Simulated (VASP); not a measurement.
# VRu (Pm-3m) in VASP: further runs

Runs on VRu. Level: PBEsol. Tasks: single point.

Program: VASP 6.6.1. These are calculated values, not measurements. Logs are shortened: lines on timing, memory, paths and dates and some standing lists are left out, and cuts for length are marked.

## 1. The cell of the first run

It takes space group Pm-3m (No. 221, cubic). Conventional cell: a = 3.039 Å, b = 3.039 Å, c = 3.039 Å, α = 90.00°, β = 90.00°, γ = 90.00°. V (site symmetry m-3m) has 8 Ru at 2.63 Å and 6 V at 3.04 Å within 3.5 Å. Ru (site symmetry m-3m) has 8 V at 2.63 Å and 6 Ru at 3.04 Å within 3.5 Å.

## 2. Single point, PBEsol, collinear spin, ferromagnetic start

INCAR

```
PREC = Accurate
ENCUT = 520
EDIFF = 1E-7
ISMEAR = 0
SIGMA = 0.1
LREAL = F
LASPH = T
NELM = 150
ALGO = Normal
ISIF = 2
LWAVE = F
LCHARG = T
ISPIN = 2
MAGMOM = 2 0
LORBIT = 11
LMAXMIX = 4
GGA = PS
LELF = T
LVHAR = T
NBANDS = 24
```

KPOINTS

```
Automatic mesh
0
Gamma
  14 14 14
```

POSCAR

```
VRu
1.0
    3.0394782115      0.0000000000      0.0000000000
    0.0000000000      3.0394782115      0.0000000000
    0.0000000000      0.0000000000      3.0394782115
V Ru
1 1
Direct
    0.5000000000      0.5000000000      0.5000000000
    0.0000000000      0.0000000000      0.0000000000
```

Potentials or basis: VASP PAW PBE potentials, release 64 (V_sv, Ru_pv).

The run is started by

```console
> cat potpaw_PBE.64/V_sv/POTCAR potpaw_PBE.64/Ru_pv/POTCAR > POTCAR
> mpirun -np 1 vasp_std > vasp.out
```

OUTCAR:

```text
PREC = Accurate
   ENCUT = 520
   EDIFF = 1E-7
   ISMEAR = 0
   LREAL = F
   LASPH = T
   NELM = 150
   ISIF = 2
   ISPIN = 2
   LORBIT = 11
   GGA = PS

 ion  position               nearest neighbor table
   1  0.500  0.500  0.500-   2 2.63   2 2.63   2 2.63   2 2.63   2 2.63   2 2.63   2 2.63   2 2.63

   2  0.000  0.000  0.000-   1 2.63   1 2.63   1 2.63   1 2.63   1 2.63   1 2.63   1 2.63   1 2.63

  LATTYP: Found a simple cubic cell.
 ALAT       =     3.0394782115

  Lattice vectors:

 A1 = (   3.0394782115,   0.0000000000,   0.0000000000)
 A2 = (   0.0000000000,   3.0394782115,   0.0000000000)
 A3 = (   0.0000000000,   0.0000000000,   3.0394782115)

Analysis of symmetry for initial positions (statically):
=====================================================================
 Subroutine PRICEL returns:
 Original cell was already a primitive cell.

 Routine SETGRP: Setting up the symmetry group for a
 simple cubic supercell.

 Subroutine GETGRP returns: Found 48 space group operations
 (whereof 48 operations were pure point group operations)
 out of a pool of 48 trial point group operations.

The static configuration has the point symmetry O_h .

Analysis of symmetry for dynamics (positions and initial velocities):
=====================================================================
 Subroutine PRICEL returns:
 Original cell was already a primitive cell.

 Routine SETGRP: Setting up the symmetry group for a
 simple cubic supercell.

 Subroutine GETGRP returns: Found 48 space group operations
 (whereof 48 operations were pure point group operations)
 out of a pool of 48 trial point group operations.

The dynamic configuration has the point symmetry O_h .

Analysis of structural, dynamic, and magnetic symmetry:
=====================================================================
 Subroutine PRICEL returns:
 Original cell was already a primitive cell.

 Routine SETGRP: Setting up the symmetry group for a
 simple cubic supercell.

 Subroutine GETGRP returns: Found 48 space group operations
 (whereof 48 operations were pure point group operations)
 out of a pool of 48 trial point group operations.

The overall configuration has the point symmetry O_h .

 Subroutine INISYM returns: Found 48 space group operations
 (whereof 48 operations are pure point group operations),
 and found     1 'primitive' translations

----------------------------------------------------------------------------------------

                                     Primitive cell

  volume of cell :      28.0800

  direct lattice vectors                    reciprocal lattice vectors
     3.039478212  0.000000000  0.000000000     0.329003839  0.000000000  0.000000000
     0.000000000  3.039478212  0.000000000     0.000000000  0.329003839  0.000000000
     0.000000000  0.000000000  3.039478212     0.000000000  0.000000000  0.329003839

  length of vectors
     3.039478212  3.039478212  3.039478212     0.329003839  0.329003839  0.329003839

  position of ions in fractional coordinates (direct lattice)
     0.500000000  0.500000000  0.500000000
     0.000000000  0.000000000  0.000000000

  ion indices of the primitive-cell ions
   primitive index   ion index
                 1           1
                 2           2

----------------------------------------------------------------------------------------

 KPOINTS: Automatic mesh

Automatic generation of k-mesh.
 Grid dimensions read from file:
 generate k-points for:   14   14   14

 Generating k-lattice:

  Cartesian coordinates                     Fractional coordinates (reciprocal lattice)
     0.023500274  0.000000000  0.000000000     0.071428571  0.000000000  0.000000000
     0.000000000  0.023500274  0.000000000     0.000000000  0.071428571  0.000000000
     0.000000000  0.000000000  0.023500274     0.000000000  0.000000000  0.071428571

  Length of vectors
     0.023500274  0.023500274  0.023500274

  Shift w.r.t. Gamma in fractional coordinates (k-lattice)
     0.000000000  0.000000000  0.000000000

 Subroutine IBZKPT returns following result:
 ===========================================

 Found    120 irreducible k-points:

 Following reciprocal coordinates:
            Coordinates               Weight
  0.000000  0.000000  0.000000      1.000000
  0.071429  0.000000  0.000000      6.000000
  0.142857  0.000000  0.000000      6.000000
  0.214286  0.000000  0.000000      6.000000
  0.285714  0.000000  0.000000      6.000000
  0.357143  0.000000  0.000000      6.000000
[... 16 lines left out ...]
  0.285714  0.214286  0.000000     24.000000
  0.357143  0.214286  0.000000     24.000000
 [... further k-points ...]
   k-points           NKPTS =    120   k-points in BZ     NKDIM =    120   number of bands    NBANDS=     24
   number of dos      NEDOS =    301   number of ions     NIONS =      2
   total plane-waves  NPLWV =  13824
   dimension x,y,z NGX =    24 NGY =   24 NGZ =   24
   dimension x,y,z NGXF=    48 NGYF=   48 NGZF=   48
   ions per type =               1   1
   NGX,Y,Z   is equivalent  to a cutoff of  13.13, 13.13, 13.13 a.u.
   NGXF,Y,Z  is equivalent  to a cutoff of  26.25, 26.25, 26.25 a.u.
 SYSTEM =  unknown system
   PREC   = accura    normal or accurate (medium, high low for compatibility)
   ISTART =      0    job   : 0-new  1-cont  2-samecut
   ICHARG =      2    charge: 1-file 2-atom 10-const
   ISPIN  =      2    spin polarized calculation?
   LNONCOLLINEAR =      F non collinear calculations
   LSORBIT =      F    spin-orbit coupling
   LASPH  =      T    aspherical Exc in radial PAW
   ENCUT  =  520.0 eV  38.22 Ry    6.18 a.u.   5.65  5.65  5.65*2*pi/ulx,y,z
   NELM   =    150;   NELMIN=  2; NELMDL= -5     # of ELM steps
   EDIFF  = 0.1E-06   stopping-criterion for ELM
   LREAL  =      F    real-space projection
   EDIFFG = 0.1E-05   stopping-criterion for IOM
   NSW    =      0    number of steps for IOM
   IBRION =     -1    ionic relax: 0-MD 1-quasi-New 2-CG
   NFREE  =      0    steps in history (QN), initial steepest desc. (CG)
   ISIF   =      2    stress and relaxation
   ISYM   =      2    0-nonsym 1-usesym 2-fastsym
   POTIM  = 0.5000    time-step for ionic-motion
   TEBEG  =    0.0;   TEEND  =   0.0 temperature during run
   PSTRESS=    0.0 pullay stress
   NELECT =      27.0000    total number of electrons
   NUPDOWN=      -1.0000    fix difference up-down
   EMIN   =  10.00;   EMAX   =-10.00  energy-range for DOS
   EFERMI =   0.00;   METHOD = LEGACY
   ISMEAR =     0;   SIGMA  =   0.10  broadening in eV -4-tet -1-fermi 0-gaus
   EFERMI_NEDOS =   21; number of points for ismear=-14 and -15
   IALGO  =     38    algorithm
   IMIX   =      4    mixing-type and parameters
     AMIX     =   0.40;   BMIX     =  1.00
     AMIX_MAG =   1.60;   BMIX_MAG =  1.00
  volume/ion in A,a.u.               =      14.04        94.75
  Fermi-wavevector in a.u.,A,eV,Ry     =   1.615835  3.053486 35.523767  2.610923
  Thomas-Fermi vector in A             =   2.710519
   LORBIT       =     11    0 simple, 1 ext, 2 COOP (PROOUT), +10 PAW based schemes
   GGA     = PS    functional components
   LHFCALC =     F    Hartree Fock is set to
   AEXX    =    0.0000 exact exchange contribution
   IVDW    =     0    specifies the selected vdW correction
   LEPSILON=     F    determine dielectric tensor
   LRPA    =     F    only Hartree local field effects (RPA)
 spin polarized calculation
 Gauss-broadening in eV      SIGMA  =   0.10
  energy-cutoff  :      520.00
  volume of cell :       28.08
 maximum number of plane-waves:       772
 NGX is ok and might be reduce to    24
   NGX = 11   NGY = 11   NGZ = 11

 number of electron      26.9999998 magnetization      -0.0064291

 number of electron      26.9999998 magnetization       0.0002138

 Free energy of the ion-electron system (eV)
  ---------------------------------------------------
  ext. energy  EPLUGINS =         0.00000000
  ---------------------------------------------------
  free energy    TOTEN  =       -20.14330323 eV

  energy without entropy =      -20.12491965  energy(sigma->0) =      -20.13411144

 E-fermi :  11.2423     XC(G=0): -13.4646

 val. band max:       11.2361844261   @ k =   0.4286   0.2143   0.1429
 cond. band min:      11.2482315382   @ k =   0.3571   0.3571   0.0000
 fundamental gap:      0.0120471120
 Fermi energy:        11.2422593914

 spin component 1

 k-point     1 :       0.0000    0.0000    0.0000
  band No.  band energies     occupation
      1     -53.4184      1.00000
      2     -31.8628      1.00000
      3     -31.8628      1.00000
      4     -31.8628      1.00000
      5     -27.2626      1.00000
      6     -27.2626      1.00000
[... 16 lines left out ...]
     23      28.3901      0.00000
     24      28.3901      0.00000

 k-point     2 :       0.0714    0.0000    0.0000
  band No.  band energies     occupation
      1     -53.4178      1.00000
      2     -31.8701      1.00000
      3     -31.8613      1.00000
      4     -31.8613      1.00000
      5     -27.2711      1.00000
      6     -27.2633      1.00000
[... 16 lines left out ...]
     23      28.1329      0.00000
     24      28.5119      0.00000

 k-point     3 :       0.1429    0.0000    0.0000
  band No.  band energies     occupation
      1     -53.4163      1.00000
      2     -31.8903      1.00000
      3     -31.8572      1.00000
      4     -31.8572      1.00000
      5     -27.2949      1.00000
      6     -27.2652      1.00000
[... 16 lines left out ...]
     23      27.6735      0.00000
     24      28.5508      0.00000
[... 514 lines left out ...]
 k-point    23 :       0.2857    0.2143    0.0000
  band No.  band energies     occupation
      1     -53.4064      1.00000
      2     -31.9551      1.00000
      3     -31.9104      1.00000
      4     -31.8365      1.00000
      5     -27.3605      1.00000
      6     -27.3106      1.00000
[... 16 lines left out ...]
     23      26.0613      0.00000
     24      27.8763      0.00000

 k-point    24 :       0.3571    0.2143    0.0000
  band No.  band energies     occupation
      1     -53.4039      1.00000
      2     -31.9859      1.00000
      3     -31.9104      1.00000
      4     -31.8317      1.00000
      5     -27.3833      1.00000
      6     -27.3119      1.00000
[... 16 lines left out ...]
     23      25.8736      0.00000
     24      27.0677      0.00000

 [... further k-points ...]

 spin component 2

 k-point     1 :       0.0000    0.0000    0.0000
  band No.  band energies     occupation
      1     -53.4182      1.00000
      2     -31.8628      1.00000
      3     -31.8628      1.00000
      4     -31.8628      1.00000
      5     -27.2624      1.00000
      6     -27.2624      1.00000
[... 16 lines left out ...]
     23      28.3901      0.00000
     24      28.3901      0.00000

 k-point     2 :       0.0714    0.0000    0.0000
  band No.  band energies     occupation
      1     -53.4176      1.00000
      2     -31.8701      1.00000
      3     -31.8614      1.00000
      4     -31.8614      1.00000
      5     -27.2709      1.00000
      6     -27.2630      1.00000
[... 16 lines left out ...]
     23      28.1330      0.00000
     24      28.5119      0.00000

 k-point     3 :       0.1429    0.0000    0.0000
  band No.  band energies     occupation
      1     -53.4161      1.00000
      2     -31.8903      1.00000
      3     -31.8572      1.00000
      4     -31.8572      1.00000
      5     -27.2946      1.00000
      6     -27.2650      1.00000
[... 16 lines left out ...]
     23      27.6736      0.00000
     24      28.5508      0.00000
[... 514 lines left out ...]
 k-point    23 :       0.2857    0.2143    0.0000
  band No.  band energies     occupation
      1     -53.4062      1.00000
      2     -31.9551      1.00000
      3     -31.9104      1.00000
      4     -31.8365      1.00000
      5     -27.3603      1.00000
      6     -27.3104      1.00000
[... 16 lines left out ...]
     23      26.0614      0.00000
     24      27.8764      0.00000

 k-point    24 :       0.3571    0.2143    0.0000
  band No.  band energies     occupation
      1     -53.4037      1.00000
      2     -31.9859      1.00000
      3     -31.9104      1.00000
      4     -31.8317      1.00000
      5     -27.3831      1.00000
      6     -27.3117      1.00000
[... 16 lines left out ...]
     23      25.8737      0.00000
     24      27.0677      0.00000

 [... further k-points ...]

------------------------ aborting loop because EDIFF is reached ----------------------------------------

  FORCE on cell =-STRESS in cart. coord.  units (eV):
  Direction    XX          YY          ZZ          XY          YZ          ZX
  --------------------------------------------------------------------------------------
  -------------------------------------------------------------------------------------
  Total       -2.8318929     -2.8318929     -2.8318929      0.0000000      0.0000000     -0.0000000
  in kB     -161.5810066   -161.5810066   -161.5810066      0.0000000      0.0000000     -0.0000000
  external PRESSURE =    -161.5810066 kB  Pullay stress =       0.0000000 kB

 VOLUME and BASIS-vectors are now :
 -----------------------------------------------------------------------------
  energy-cutoff  :      520.00
  volume of cell :       28.08
      direct lattice vectors                 reciprocal lattice vectors
     3.039478212  0.000000000  0.000000000     0.329003839  0.000000000  0.000000000
     0.000000000  3.039478212  0.000000000     0.000000000  0.329003839  0.000000000
     0.000000000  0.000000000  3.039478212     0.000000000  0.000000000  0.329003839

 POSITION                                       TOTAL-FORCE (eV/Angst)
 -----------------------------------------------------------------------------------
      1.51974      1.51974      1.51974         0.000000      0.000000      0.000000
      0.00000      0.00000      0.00000         0.000000      0.000000      0.000000
 -----------------------------------------------------------------------------------
    total drift:                                0.000000      0.000000     -0.000000

  FREE ENERGIE OF THE ION-ELECTRON SYSTEM (eV)
  ---------------------------------------------------
  free  energy   TOTEN  =       -20.1433032311 eV

  energy  without entropy=      -20.1249196471  energy(sigma->0) =      -20.13411144

 total charge

# of ion       s       p       d       tot
------------------------------------------
    1        2.319   6.242   2.953  11.514
    2        0.395   6.277   5.962  12.633
--------------------------------------------------
tot          2.714  12.519   8.915  24.147

 magnetization (x)

# of ion       s       p       d       tot
------------------------------------------
    1        0.000   0.000   0.000   0.000
    2       -0.000   0.000  -0.000  -0.000
--------------------------------------------------
tot          0.000   0.000   0.000   0.000
```

Wall time 1.9 min (1 thread of AMD EPYC 9R45 (Zen 5), shared host); peak memory 0.21 GiB.

Results:

```
Free energy                                           : -20.1433 eV
Pressure                                              : -16.2 GPa
Net moment                                            : 0.00 μB per cell
Valence electrons inside the program's atomic spheres : V 11.51; Ru 12.63
```

Levels at points of the mesh, in eV from the Fermi level:
Spin up:
```
           k point  band 9  band 10  band 11  band 12  band 13  band 14  band 15  band 16  band 17  band 18
(0.00, 0.00, 0.00)   -5.40    -5.40    -2.01    -2.01    -2.01     0.59     0.59     2.08     2.08     2.08
(0.50, 0.00, 0.00)   -3.80    -3.78    -2.18    -2.18    -1.72    -0.88    -0.38    -0.38     0.62     1.51
(0.50, 0.50, 0.00)   -5.20    -3.58    -3.58     0.13     0.26     0.71     0.71     0.80     1.42     2.52
(0.50, 0.50, 0.50)   -4.06    -4.06    -2.09    -2.09    -2.09     0.22     0.22     1.48     1.48     9.11
```
Spin down:
| k point | band 9 | band 10 | band 11 | band 12 | band 13 | band 14 | band 15 | band 16 | band 17 | band 18 |
| --- | --- | --- | --- | --- | --- | --- | --- | --- | --- | --- |
| (0.00, 0.00, 0.00) | -5.40 | -5.40 | -2.01 | -2.01 | -2.01 | 0.59 | 0.59 | 2.08 | 2.08 | 2.08 |
| (0.50, 0.00, 0.00) | -3.80 | -3.78 | -2.18 | -2.18 | -1.72 | -0.88 | -0.37 | -0.37 | 0.62 | 1.51 |
| (0.50, 0.50, 0.00) | -5.20 | -3.58 | -3.58 | 0.13 | 0.26 | 0.71 | 0.71 | 0.80 | 1.42 | 2.52 |
| (0.50, 0.50, 0.50) | -4.06 | -4.06 | -2.09 | -2.09 | -2.09 | 0.22 | 0.22 | 1.48 | 1.48 | 9.11 |

Caveat: the cell stands under tension; the PAW data sets were made with another functional, which shifts forces and pressure a little.

(Continued in part 2 of 2.)
